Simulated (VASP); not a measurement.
# YC2 (I4/mmm) in VASP: a series of runs

One crystal, YC2, is run at these levels: PBE+ULG, optPBE-vdW, vdW-DF2, BLYP; tasks: band structure, electric field gradients, core levels, density of states.

All numbers are computed with VASP 6.6.1; they aren't measurements. Logs are shortened: lines on timing, memory, paths and dates and some standing lists are left out, and cuts for length are marked.

### Step 1. The crystal as given

The structure is tetragonal, space group I4/mmm (No. 139). The conventional cell has a = 3.677 Å, b = 3.677 Å, c = 6.188 Å, α = 90.00°, β = 90.00°, γ = 90.00°. Y (site symmetry 4/mmm) is surrounded by 10 C at 2.44 to 2.68 Å. C (site symmetry 4mm) is surrounded by 1 C at 1.30 Å.

### Step 2. Band structure, PBE+ULG

run.py

```python
from ase.calculators.vasp import Vasp
from ase.dft.bandgap import bandgap
from ase.io import read

atoms = read('YC2.cif', primitive_cell=True, subtrans_included=False)
calc = Vasp(
    directory='calc',
    xc='pbe',
    pp='PBE',
    setups='recommended',
    prec='Accurate',
    encut=520,
    ediff=1e-06,
    ismear=-1,
    sigma=0.02,
    lreal=False,
    lasph=True,
    nelm=100,
    algo='Normal',
    isif=2,
    lwave=False,
    lcharg=True,
    lmaxmix=4,
    ivdw=3,
    kpts=[10, 10, 10],
    gamma=True,
)
atoms.calc = calc

print('energy (eV):', atoms.get_potential_energy())
print('free energy (eV):', atoms.get_potential_energy(force_consistent=True))
efermi = calc.get_fermi_level()
print('Fermi level (eV):', efermi)
path = atoms.cell.bandpath(npoints=60, eps=1e-4)
print('path:', path.path)
calc.set(kpts=path.kpts, reciprocal=True, icharg=11, isym=0, lcharg=False)
calc.calculate(atoms)
print('gap on the path (eV):', bandgap(calc, efermi=efermi)[0])
print('direct gap on the path (eV):', bandgap(calc, efermi=efermi, direct=True)[0])
```

YC2.cif

```cif
data_YC2
_cell_length_a 3.67710000
_cell_length_b 3.67710000
_cell_length_c 6.18820000
_cell_angle_alpha 90.00000000
_cell_angle_beta 90.00000000
_cell_angle_gamma 90.00000000
_space_group_name_H-M_alt 'I4/mmm'
_space_group_name_Hall '-I 4 2'
_space_group_IT_number 139
loop_
_space_group_symop_operation_xyz
'x,y,z'
'-x,-y,-z'
'-y,x,z'
'y,-x,-z'
'-x,-y,z'
'x,y,-z'
'y,-x,z'
'-y,x,-z'
'x,-y,-z'
'-x,y,z'
'-y,-x,-z'
'y,x,z'
'-x,y,-z'
'x,-y,z'
'y,x,-z'
'-y,-x,z'
'x+1/2,y+1/2,z+1/2'
'-x+1/2,-y+1/2,-z+1/2'
'-y+1/2,x+1/2,z+1/2'
'y+1/2,-x+1/2,-z+1/2'
'-x+1/2,-y+1/2,z+1/2'
'x+1/2,y+1/2,-z+1/2'
'y+1/2,-x+1/2,z+1/2'
'-y+1/2,x+1/2,-z+1/2'
'x+1/2,-y+1/2,-z+1/2'
'-x+1/2,y+1/2,z+1/2'
'-y+1/2,-x+1/2,-z+1/2'
'y+1/2,x+1/2,z+1/2'
'-x+1/2,y+1/2,-z+1/2'
'x+1/2,-y+1/2,z+1/2'
'y+1/2,x+1/2,-z+1/2'
'-y+1/2,-x+1/2,z+1/2'
loop_
_atom_site_label
_atom_site_type_symbol
_atom_site_symmetry_multiplicity
_atom_site_Wyckoff_symbol
_atom_site_fract_x
_atom_site_fract_y
_atom_site_fract_z
_atom_site_occupancy
Y1 Y 2 a 0.0000000000 0.0000000000 0.0000000000 1
C1 C 4 e 0.5000000000 0.5000000000 0.1049000000 1
```

Potentials or basis: VASP PAW PBE potentials, release 64 (Y_sv, C).

Run with:

```bash
$ python run.py
```

Log:

```text
energy (eV): -25.7508871
free energy (eV): -25.75141938
Fermi level (eV): 5.01183792
path: GXYSGZS1NPY1Z,XP
gap on the path (eV): 0.0
direct gap on the path (eV): 0.0
```

OUTCAR:

```text
ENCUT = 520.000000
   EDIFF = 1.00e-06
   GGA = PE
   PREC = Accurate
   ICHARG = 11
   ISIF = 2
   ISMEAR = -1
   ISYM = 0
   NELM = 100
   IVDW = 3
   LASPH = .TRUE.
   LREAL = .FALSE.
  IVDW =   3

 ion  position               nearest neighbor table
   1  0.000  0.000  0.000-   2 2.44   3 2.44   2 2.68   2 2.68   3 2.68   3 2.68   2 2.68   2 2.68
                             3 2.68   3 2.68
   2  0.605  0.605  0.000-   3 1.30   1 2.44   1 2.68   1 2.68   1 2.68   1 2.68
   3  0.395  0.395  0.000-   2 1.30   1 2.44   1 2.68   1 2.68   1 2.68   1 2.68

IMPORTANT INFORMATION: All symmetrisations will be switched off!
NOSYMM: (Re-)initialisation of all symmetry stuff for point group C_1.

----------------------------------------------------------------------------------------

                                     Primitive cell

  volume of cell :      41.8355

  direct lattice vectors                    reciprocal lattice vectors
    -1.838550000  1.838550000  3.094100000     0.000000000  0.271953442  0.161597880
     1.838550000 -1.838550000  3.094100000     0.271953442  0.000000000  0.161597880
     1.838550000  1.838550000 -3.094100000     0.271953442  0.271953442  0.000000000

  length of vectors
     4.041532756  4.041532756  4.041532756     0.316342455  0.316342455  0.384600245

  position of ions in fractional coordinates (direct lattice)
     0.000000000  0.000000000  0.000000000
     0.604900000  0.604900000  0.000000000
     0.395100000  0.395100000  0.000000000

  ion indices of the primitive-cell ions
   primitive index   ion index
                 1           1
                 2           2
                 3           3

[... 96 lines left out ...]
  free energy    TOTEN  =       -25.01348845 eV

  energy without entropy =      -25.01157417  energy(sigma->0) =      -25.01253131

 E-fermi :   4.5758     XC(G=0): -10.7212

 val. band max:        4.5706269117   @ k =  -0.0423   0.0423   0.0423
 cond. band min:       4.5762301756   @ k =   0.4461   0.5539  -0.4461
 fundamental gap:      0.0056032639
 Fermi energy:         4.5758407397

 k-point     1 :       0.0000    0.0000    0.0000
  band No.  band energies     occupation
      1     -37.6715      2.00000
      2     -17.6386      2.00000
      3     -17.6386      2.00000
      4     -17.4451      2.00000
      5     -10.5960      2.00000
      6      -0.7601      2.00000
      7       0.1647      2.00000
      8       1.7247      2.00000
      9       1.7247      2.00000
     10       4.5066      1.93915
     11       4.5066      1.93915
     12       5.4751      0.00000
     13       7.4808      0.00000
[... 354 lines left out ...]
  band No.  band energies     occupation
      1     -37.6673      2.00000
      2     -17.6512      2.00000
      3     -17.6512      2.00000
      4     -17.5080      2.00000
      5     -10.4910      2.00000
      6      -1.7863      2.00000
      7       1.4767      2.00000
      8       1.4767      2.00000
      9       1.4865      2.00000
     10       5.1712      0.00000
     11       5.2836      0.00000
     12       5.2836      0.00000
     13       7.8075      0.00000

 [... further k-points ...]

------------------------ aborting loop because EDIFF is reached ----------------------------------------

  ULGs method for vdW energy calculation

  Number of pair interactions contributing to vdW energy:   75056

  Edisp (eV):   -0.23394

  FORCE on cell =-STRESS in cart. coord.  units (eV):
  Direction    XX          YY          ZZ          XY          YZ          ZX
  --------------------------------------------------------------------------------------
  -------------------------------------------------------------------------------------
  Total       1.69039     3.82726    -2.31959     0.79237     0.03561    -0.97157
  in kB      64.73713   146.57289   -88.83364    30.34544     1.36359   -37.20828
  external pressure =       40.83 kB  Pullay stress =        0.00 kB

 VOLUME and BASIS-vectors are now :
 -----------------------------------------------------------------------------
  energy-cutoff  :      520.00
  volume of cell :       41.84
      direct lattice vectors                 reciprocal lattice vectors
    -1.838550000  1.838550000  3.094100000     0.000000000  0.271953442  0.161597880
     1.838550000 -1.838550000  3.094100000     0.271953442  0.000000000  0.161597880
     1.838550000  1.838550000 -3.094100000     0.271953442  0.271953442  0.000000000

 POSITION                                       TOTAL-FORCE (eV/Angst)
 -----------------------------------------------------------------------------------
      0.00000      0.00000      0.00000        -0.000001     -0.000006      0.000001
      0.00000      0.00000      3.74324        -0.324913     -0.018089     -0.384629
      0.00000      0.00000      2.44496         0.324914      0.018095      0.384628
 -----------------------------------------------------------------------------------
    total drift:                                0.000024      0.000010     -0.000016

  FREE ENERGIE OF THE ION-ELECTRON SYSTEM (eV)
  ---------------------------------------------------
  free  energy   TOTEN  =       -25.2474290944 eV

  energy  without entropy=      -25.2455148068  energy(sigma->0) =      -25.24647195
```

INCAR:

```text
ENCUT = 520.000000
SIGMA = 0.020000
EDIFF = 1.00e-06
ALGO = Normal
GGA = PE
PREC = Accurate
ICHARG = 11
ISIF = 2
ISMEAR = -1
ISYM = 0
LMAXMIX = 4
NELM = 100
IVDW = 3
LASPH = .TRUE.
LCHARG = .FALSE.
LWAVE = .FALSE.
LREAL = .FALSE.
```

Wall time 43 s (1 thread of AMD EPYC 9R45 (Zen 5), shared host); peak memory 0.16 GiB.

What came out:

```yaml
Band_gap_along_the_path: none (metal or under the smearing width)
Dispersion_energy_per_atom: -0.078 eV
```

Levels at the corners of the path, in eV from the Fermi level:
```csv
point,band 7,band 8,band 9,band 10,band 11,band 12,band 13
Γ,-4.85,-3.29,-3.29,-0.51,-0.51,0.46,2.47
X,-5.12,-4.00,-3.82,-2.81,2.60,4.11,5.16
Y,-4.99,-4.93,-3.55,-0.79,2.93,3.46,4.59
S,-5.66,-4.67,-3.34,1.75,2.65,3.18,4.31
Γ,-4.85,-3.29,-3.29,-0.51,-0.51,0.46,2.47
Z,-3.97,-3.97,-2.78,-0.82,3.56,3.96,3.96
S1,-5.66,-4.67,-3.34,1.75,2.65,3.18,4.31
N,-5.44,-4.88,-3.19,1.97,2.96,3.27,3.65
P,-4.81,-4.81,-2.71,-0.23,-0.23,4.56,5.18
Y1,-4.99,-4.93,-3.55,-0.79,2.93,3.46,4.59
Z,-3.97,-3.97,-2.78,-0.82,3.56,3.96,3.99
X,-5.12,-4.00,-3.82,-2.81,2.60,4.11,5.16
P,-4.81,-4.81,-2.71,-0.23,-0.23,4.56,5.18
```

Caveat: the log is that of the step along the path at fixed density, whose energy, stress, charges and moments have no meaning; atom-pairwise D2, TS and ULG terms overbind metals; pairwise dispersion overbinds metals, which lowers pressure and volume.

(Part 1 of 3 ends here.)
